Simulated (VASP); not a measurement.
# ZrC: pressure against volume, fitted and tested on a withheld row

System: ZrC, 1 Zr and 1 C in the cell, space group Fm-3m. From the study “ZrC with optB86b-vdW: from relaxation to properties”.

Method: optB86b-vdW; plane waves and PAW (Zr_sv, C) (VASP 6.6.1). Settings shared by all rows: PAW datasets (Zr_sv, C), PAW release PBE 64, 10×10×10 k-mesh, ENCUT 520 eV, ISMEAR 0, SIGMA 0.05 eV. Spin-orbit coupling is left out; it would split some degenerate bands. No search among competing phases was made, and a listed structure need not be the one stable at ambient conditions. All values are for a static lattice at zero temperature.

Each row is one run; the cell is scaled evenly and the fractional positions agree within 0.0002.

Results; the value marked ? is withheld:

```csv
volume (Å³/atom),pressure (GPa)
12.167,16.07
12.426,10.17
12.685,4.82
12.944,0.00
13.203,-4.36
13.462,-8.30
13.721,?
```

**Question.** What pressure should the row at volume = 13.721 Å³/atom hold? Fit a suitable law to the other rows.

**Law.** The bulk modulus is B = −dP/d ln V, and it changes with volume, so the pressure is fitted as a parabola in u = ln(V/12.944). In symbols, P = c0 + c1 u + c2 u², with pressure in GPa.

**Fit.** Least squares on 6 rows gives c0 = -0.0097514, c1 = -229.86 and c2 = 480.63.

```csv
volume (Å³/atom),u,computed,fit,computed − fit
12.167,-0.061905,16.07,16.062,0.008
12.426,-0.040841,10.17,10.180,-0.010
12.685,-0.020212,4.82,4.833,-0.013
12.944,0,0.00,-0.010,0.010
13.203,0.019812,-4.36,-4.375,0.015
13.462,0.039239,-8.30,-8.289,-0.011
```

At V = 12.944, where u = 0, the slope gives B = −dP/d ln V = 230 GPa. The fit crosses zero pressure at u = -4.2e-5, V = 12.94 Å³/atom.

**Prediction.** At volume = 13.721 Å³/atom, u = 0.058295, so the law predicts -11.776 GPa. The computed value is -11.85 GPa, 0.074 below the prediction (0.6 % of it). The row lies beyond the fitted rows, so this is an extrapolation. The miss is 6.6 times the rms residual of the fit, 0.011.

Measured cost of this study's runs, whether or not they are used above (VASP, SCF, optB86b-vdW, ZrC, 2 atoms, k-mesh 10×10×10, cutoff 520 eV): 7 runs, 26 to 46 s each, on 2 MPI ranks of Intel Xeon Platinum 8259CL at 2.50GHz (Skylake/Cascade Lake), shared host.

[Lines on the potential files, build, host, timing and source positions are cut from VASP's logs without a mark.]

[Logs are printed without paths, hosts, clocks, repeated set-up lines and the standing remarks that a program may print on its own settings, such as how far it seeks lower states.]

[Hosts, paths, dates, database ids (printed as entryN), source tags and the programs' standing remarks are cut or masked in the printed files.]

[A measured line is paired with the nearest computed mode of its activity, which favours agreement.]

[In band tables of VASP the shares of atoms and orbitals are scaled to a sum of 1 inside the atoms' spheres.]
